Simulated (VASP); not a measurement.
# Ti3InC (P4/mmm) in VASP: further runs, part 3 of 3

VASP 6.6.1. Earlier steps stand in the parts before.

### 4 Single point, PBEsol (15.40 Å³/atom)

File INCAR:

```
SYSTEM = Ti3InC
ALGO = Normal ; EDIFF = 1E-6
ENCUT = 520 ; GGA = PS
ISIF = 2 ; ISMEAR = 0
LASPH = .TRUE. ; LCHARG = .TRUE.
LELF = .TRUE. ; LREAL = .FALSE.
LVHAR = .TRUE. ; LWAVE = .FALSE.
NBANDS = 34 ; NELM = 100
PREC = Accurate ; SIGMA = 0.15
```

File KPOINTS:

```
k-points
0
G
  10 10 10
  0 0 0
```

File POSCAR:

```
Ti3InC
1.0
    4.5202127007      0.0000000000      0.0000000000
    0.0000000000      4.5202127007      0.0000000000
    0.0000000000      0.0000000000      3.7680493073
Ti In C
3 1 1
Direct
    0.5000000000      0.5000000000      0.0000000000
    0.5000000000      0.0000000000      0.5000000000
    0.0000000000      0.5000000000      0.5000000000
    0.0000000000      0.0000000000      0.0000000000
    0.5000000000      0.5000000000      0.5000000000
```

Potentials or basis: VASP PAW PBE potentials, release 64 (Ti_sv, In_d, C).

The run is started by

```bash
$ cat potpaw_PBE.64/Ti_sv/POTCAR potpaw_PBE.64/In_d/POTCAR potpaw_PBE.64/C/POTCAR > POTCAR
$ mpirun -np 1 vasp_std > vasp.out
```

OUTCAR:

```text
SYSTEM = Ti3InC
   EDIFF = 1E-6
   ENCUT = 520
   GGA = PS
   ISIF = 2
   ISMEAR = 0
   LASPH = .TRUE.
   LREAL = .FALSE.
   NELM = 100
   PREC = Accurate

 ion  position               nearest neighbor table
   1  0.500  0.500  0.000-   5 1.88   5 1.88   4 3.20   4 3.20   4 3.20   4 3.20
   2  0.500  0.000  0.500-   5 2.26   5 2.26   4 2.94   4 2.94   4 2.94   4 2.94
   3  0.000  0.500  0.500-   5 2.26   5 2.26   4 2.94   4 2.94   4 2.94   4 2.94
   4  0.000  0.000  0.000-   2 2.94   3 2.94   2 2.94   3 2.94   3 2.94   3 2.94   2 2.94   2 2.94
                             1 3.20   1 3.20   1 3.20   1 3.20
   5  0.500  0.500  0.500-   1 1.88   1 1.88   3 2.26   2 2.26   2 2.26   3 2.26

  LATTYP: Found a simple tetragonal cell.
 ALAT       =     4.5202127007
 C/A-ratio  =     0.8336000000

  Lattice vectors:

 A1 = (   4.5202127007,   0.0000000000,   0.0000000000)
 A2 = (   0.0000000000,   4.5202127007,   0.0000000000)
 A3 = (   0.0000000000,   0.0000000000,   3.7680493073)

Analysis of symmetry for initial positions (statically):
=====================================================================
 Subroutine PRICEL returns:
 Original cell was already a primitive cell.

 Routine SETGRP: Setting up the symmetry group for a
 simple tetragonal supercell.

 Subroutine GETGRP returns: Found 16 space group operations
 (whereof 16 operations were pure point group operations)
 out of a pool of 16 trial point group operations.

The static configuration has the point symmetry D_4h.

Analysis of symmetry for dynamics (positions and initial velocities):
=====================================================================
 Subroutine PRICEL returns:
 Original cell was already a primitive cell.

 Routine SETGRP: Setting up the symmetry group for a
 simple tetragonal supercell.

 Subroutine GETGRP returns: Found 16 space group operations
 (whereof 16 operations were pure point group operations)
 out of a pool of 16 trial point group operations.

The dynamic configuration has the point symmetry D_4h.

 Subroutine INISYM returns: Found 16 space group operations
 (whereof 16 operations are pure point group operations),
 and found     1 'primitive' translations

----------------------------------------------------------------------------------------

                                     Primitive cell

  volume of cell :      76.9900

  direct lattice vectors                    reciprocal lattice vectors
     4.520212701  0.000000000  0.000000000     0.221228528  0.000000000  0.000000000
     0.000000000  4.520212701  0.000000000     0.000000000  0.221228528  0.000000000
     0.000000000  0.000000000  3.768049307     0.000000000  0.000000000  0.265389308

  length of vectors
     4.520212701  4.520212701  3.768049307     0.221228528  0.221228528  0.265389308

  position of ions in fractional coordinates (direct lattice)
     0.500000000  0.500000000  0.000000000
     0.500000000  0.000000000  0.500000000
     0.000000000  0.500000000  0.500000000
     0.000000000  0.000000000  0.000000000
     0.500000000  0.500000000  0.500000000

  ion indices of the primitive-cell ions
   primitive index   ion index
                 1           1
                 2           2
                 3           3
                 4           4
                 5           5

----------------------------------------------------------------------------------------

 KPOINTS: k-points

Automatic generation of k-mesh.
 Grid dimensions read from file:
 generate k-points for:   10   10   10

 Generating k-lattice:

  Cartesian coordinates                     Fractional coordinates (reciprocal lattice)
     0.022122853  0.000000000  0.000000000     0.100000000  0.000000000  0.000000000
     0.000000000  0.022122853  0.000000000     0.000000000  0.100000000  0.000000000
     0.000000000  0.000000000  0.026538931     0.000000000  0.000000000  0.100000000

  Length of vectors
     0.022122853  0.022122853  0.026538931

  Shift w.r.t. Gamma in fractional coordinates (k-lattice)
     0.000000000  0.000000000  0.000000000

 Subroutine IBZKPT returns following result:
 ===========================================

 Found    126 irreducible k-points:

 Following reciprocal coordinates:
            Coordinates               Weight
  0.000000  0.000000  0.000000      1.000000
  0.100000  0.000000  0.000000      4.000000
  0.200000  0.000000  0.000000      4.000000
  0.300000  0.000000  0.000000      4.000000
  0.400000  0.000000  0.000000      4.000000
  0.500000  0.000000  0.000000      2.000000
[... 16 lines left out ...]
  0.100000  0.000000  0.100000      8.000000
  0.200000  0.000000  0.100000      8.000000
 [... further k-points ...]
   k-points           NKPTS =    126   k-points in BZ     NKDIM =    126   number of bands    NBANDS=     34
   number of dos      NEDOS =    301   number of ions     NIONS =      5
   total plane-waves  NPLWV =  36288
   dimension x,y,z NGX =    36 NGY =   36 NGZ =   28
   dimension x,y,z NGXF=    72 NGYF=   72 NGZF=   56
   ions per type =               3   1   1
   NGX,Y,Z   is equivalent  to a cutoff of  13.24, 13.24, 12.35 a.u.
   NGXF,Y,Z  is equivalent  to a cutoff of  26.48, 26.48, 24.71 a.u.
 SYSTEM =  Ti3InC
   PREC   = accura    normal or accurate (medium, high low for compatibility)
   ISTART =      0    job   : 0-new  1-cont  2-samecut
   ICHARG =      2    charge: 1-file 2-atom 10-const
   ISPIN  =      1    spin polarized calculation?
   LNONCOLLINEAR =      F non collinear calculations
   LSORBIT =      F    spin-orbit coupling
   LASPH  =      T    aspherical Exc in radial PAW
   ENCUT  =  520.0 eV  38.22 Ry    6.18 a.u.   8.40  8.40  7.01*2*pi/ulx,y,z
   NELM   =    100;   NELMIN=  2; NELMDL= -5     # of ELM steps
   EDIFF  = 0.1E-05   stopping-criterion for ELM
   LREAL  =      F    real-space projection
   EDIFFG = 0.1E-04   stopping-criterion for IOM
   NSW    =      0    number of steps for IOM
   IBRION =     -1    ionic relax: 0-MD 1-quasi-New 2-CG
   NFREE  =      0    steps in history (QN), initial steepest desc. (CG)
   ISIF   =      2    stress and relaxation
   ISYM   =      2    0-nonsym 1-usesym 2-fastsym
   POTIM  = 0.5000    time-step for ionic-motion
   TEBEG  =    0.0;   TEEND  =   0.0 temperature during run
   PSTRESS=    0.0 pullay stress
   NELECT =      53.0000    total number of electrons
   NUPDOWN=      -1.0000    fix difference up-down
   EMIN   =  10.00;   EMAX   =-10.00  energy-range for DOS
   EFERMI =   0.00;   METHOD = LEGACY
   ISMEAR =     0;   SIGMA  =   0.15  broadening in eV -4-tet -1-fermi 0-gaus
   EFERMI_NEDOS =   21; number of points for ismear=-14 and -15
   IALGO  =     38    algorithm
   IMIX   =      4    mixing-type and parameters
     AMIX     =   0.40;   BMIX     =  1.00
     AMIX_MAG =   1.60;   BMIX_MAG =  1.00
  volume/ion in A,a.u.               =      15.40       103.91
  Fermi-wavevector in a.u.,A,eV,Ry     =   1.445513  2.731624 28.429482  2.089508
  Thomas-Fermi vector in A             =   2.563686
   LORBIT       =      0    0 simple, 1 ext, 2 COOP (PROOUT), +10 PAW based schemes
   GGA     = PS    functional components
   LHFCALC =     F    Hartree Fock is set to
   AEXX    =    0.0000 exact exchange contribution
   IVDW    =     0    specifies the selected vdW correction
   LEPSILON=     F    determine dielectric tensor
   LRPA    =     F    only Hartree local field effects (RPA)
 non-spin polarized calculation
 Gauss-broadening in eV      SIGMA  =   0.15
  energy-cutoff  :      520.00
  volume of cell :       76.99
 maximum number of plane-waves:      2118
 NGX is ok and might be reduce to    36
   NGX = 17   NGY = 17   NGZ = 15

 number of electron      53.0000007 magnetization

 Free energy of the ion-electron system (eV)
  ---------------------------------------------------
  ext. energy  EPLUGINS =         0.00000000
  ---------------------------------------------------
  free energy    TOTEN  =       -39.51793810 eV

  energy without entropy =      -39.44874684  energy(sigma->0) =      -39.48334247

 E-fermi :   8.8333     XC(G=0): -11.8282

 val. band max:        8.8308578140   @ k =   0.4000   0.4000   0.0000
 cond. band min:       8.8350291283   @ k =   0.3000   0.0000   0.5000
 fundamental gap:      0.0041713143
 Fermi energy:         8.8333218836

 k-point     1 :       0.0000    0.0000    0.0000
  band No.  band energies     occupation
      1     -47.9230      2.00000
      2     -47.8910      2.00000
      3     -47.2381      2.00000
      4     -24.4087      2.00000
      5     -24.4087      2.00000
      6     -24.2966      2.00000
[... 877 lines left out ...]
     33      11.3152      0.00000
     34      11.3621      0.00000

 [... further k-points ...]
[... 5 lines left out ...]
  --------------------------------------------------------------------------------------
  -------------------------------------------------------------------------------------
  Total       -6.8455141     -6.8455141     13.7767661      0.0000000     -0.0000000      0.0000000
  in kB     -142.4565207   -142.4565207    286.6972638      0.0000000     -0.0000000      0.0000000
  external PRESSURE =       0.5947408 kB  Pullay stress =       0.0000000 kB

 VOLUME and BASIS-vectors are now :
 -----------------------------------------------------------------------------
  energy-cutoff  :      520.00
  volume of cell :       76.99
      direct lattice vectors                 reciprocal lattice vectors
     4.520212701  0.000000000  0.000000000     0.221228528  0.000000000  0.000000000
     0.000000000  4.520212701  0.000000000     0.000000000  0.221228528  0.000000000
     0.000000000  0.000000000  3.768049307     0.000000000  0.000000000  0.265389308

 POSITION                                       TOTAL-FORCE (eV/Angst)
 -----------------------------------------------------------------------------------
      2.26011      2.26011      0.00000         0.000000      0.000000      0.000000
      2.26011      0.00000      1.88402         0.000000      0.000000      0.000000
      0.00000      2.26011      1.88402         0.000000      0.000000      0.000000
      0.00000      0.00000      0.00000         0.000000      0.000000      0.000000
      2.26011      2.26011      1.88402         0.000000      0.000000      0.000000
 -----------------------------------------------------------------------------------
    total drift:                                0.000000      0.000000      0.000000

  FREE ENERGIE OF THE ION-ELECTRON SYSTEM (eV)
  ---------------------------------------------------
  free  energy   TOTEN  =       -39.5179381019 eV

  energy  without entropy=      -39.4487468435  energy(sigma->0) =      -39.48334247
```

stdout:

```text
POSCAR found type information on POSCAR TiInC
 POSCAR found :  3 types and       5 ions
 scaLAPACK will be used
 -----------------------------------------------------------------------------
|                                                                             |
|                                                                             |
|     You enforced a specific xc type in the INCAR file but a different       |
|     I HOPE YOU KNOW WHAT YOU ARE DOING!                                     |
|                                                                             |
 -----------------------------------------------------------------------------

 LDA part: xc-table for (Slater+PW92), standard interpolation
 POSCAR, INCAR and KPOINTS ok, starting setup
 FFT: planning ... GRIDC
 FFT: planning ... GRID_SOFT
 FFT: planning ... GRID
 WAVECAR not read
 entering main loop
```

It took 3.8 min on 1 thread of Intel Xeon Platinum 8488C (Sapphire Rapids), shared host; peak memory 0.4 GiB.

What came out:

```
Free energy            : -39.5179 eV
Pressure               : 0.1 GPa
Band gap on the k mesh : zero (an odd number of electrons rules out a gap without spin polarisation)
```

Levels at points of the mesh, in eV from the Fermi level:
```
           k point  band 24  band 25  band 26  band 27  band 28  band 29  band 30  band 31
(0.00, 0.00, 0.00)    -1.16    -0.86    -0.86    -0.10     1.42     1.42     1.62     2.02
(0.50, 0.00, 0.00)    -0.93    -0.69    -0.50    -0.29     0.19     1.11     1.59     1.60
(0.50, 0.50, 0.00)    -1.56    -0.71     0.17     0.17     0.77     0.87     0.87     1.40
(0.00, 0.00, 0.50)    -1.68    -1.68    -0.74     0.18     0.99     0.99     1.29     1.66
(0.50, 0.00, 0.50)    -2.23    -1.63    -0.01     0.12     0.29     1.01     1.51     1.81
(0.50, 0.50, 0.50)    -1.21    -1.21    -0.65    -0.01     0.31     0.31     1.47     1.62
```

Caveat: the stress differs along the axes, from -14 to 29 GPa; the PAW data sets were made with another functional, which shifts forces and pressure a little; spin-orbit coupling is left out, which moves the levels of the heavy elements.

### 5 Single point, PBEsol (15.40 Å³/atom)

File INCAR:

```
PREC = Accurate ; ENCUT = 520
EDIFF = 1E-6 ; ISMEAR = 0
SIGMA = 0.15 ; LREAL = False
LASPH = True ; NELM = 60
ALGO = Normal ; ISIF = 2
LWAVE = False ; LCHARG = False
GGA = PS ; NBANDS = 34
```

File KPOINTS:

```
regular mesh
0
Gamma
  10 10 10
```

Edit POSCAR of step 4 so:

```diff
@@ -2,5 +2,5 @@
 1.0
-    4.5202127007      0.0000000000      0.0000000000
-    0.0000000000      4.5202127007      0.0000000000
-    0.0000000000      0.0000000000      3.7680493073
+    4.4297840831      0.0000000000      0.0000000000
+    0.0000000000      4.4297840831      0.0000000000
+    0.0000000000      0.0000000000      3.9234597624
 Ti In C
```

The run is started by

```bash
$ cat potpaw_PBE.64/Ti_sv/POTCAR potpaw_PBE.64/In_d/POTCAR potpaw_PBE.64/C/POTCAR > POTCAR
$ mpirun -np 1 vasp_std > vasp.out
```

Run time: 4.8 min. Hardware: 1 thread of Intel Xeon Platinum 8488C (Sapphire Rapids), shared host; peak memory 0.41 GiB.

It converged, with:

* Free energy: -40.2003 eV
* Pressure: -3.0 GPa
* Band gap on the k mesh: zero (an odd number of electrons rules out a gap without spin polarisation)

Stress tensor (GPa, compression positive):
```
-12.19   0.00   0.00
  0.00 -12.19   0.00
  0.00   0.00  15.36
```

Levels at points of the mesh, in eV from the Fermi level:
```tsv
k point	band 25	band 26	band 27	band 28	band 29	band 30
(0.00, 0.00, 0.00)	-1.08	-1.08	-0.86	1.35	1.35	1.72
(0.50, 0.00, 0.00)	-0.89	-0.87	-0.31	0.27	0.99	1.47
(0.50, 0.50, 0.00)	-1.06	0.20	0.20	0.61	0.61	0.91
(0.00, 0.00, 0.50)	-1.68	-0.86	-0.01	1.07	1.07	1.12
(0.50, 0.00, 0.50)	-1.65	0.05	0.11	0.23	1.02	1.07
(0.50, 0.50, 0.50)	-1.41	-0.35	0.07	0.29	0.29	1.16
```

Caveat: the stress differs along the axes, from -12 to 15 GPa; the PAW data sets were made with another functional, which shifts forces and pressure a little; spin-orbit coupling is left out, which moves the levels of the heavy elements.

### 6 Summary

| cell | gap on the mesh (eV) | pressure (GPa) |
| --- | --- | --- |
| a = 4.004, b = 4.004, c = 4.803 Å, 5 atoms | none | 0.1 |
| a = 4.169, b = 4.169, c = 4.430 Å, 5 atoms | none | -5.0 |
| a = 4.520, b = 4.520, c = 3.768 Å, 5 atoms | none | 0.1 |
| a = 4.430, b = 4.430, c = 3.923 Å, 5 atoms | none | -3.0 |

Alike in all rows: task single point; level PBEsol; potentials or basis VASP PAW PBE potentials, release 64 (Ti_sv, In_d, C); no spin polarisation; k mesh 10 × 10 × 10; cutoff (eV) 520; smearing gaussian 0.15 eV.

Caveats: the PAW data sets were made with another functional, which shifts forces and pressure a little; spin-orbit coupling is left out, which moves the levels of the heavy elements; the stress differs along the axes, from -23 to 12 GPa (at least some runs); the stress differs along the axes, from -13 to -1 GPa (at least some runs); the stress differs along the axes, from -14 to 29 GPa (at least some runs); the stress differs along the axes, from -12 to 15 GPa (at least some runs).

Absolute energies hang on the potentials; compare differences alone.
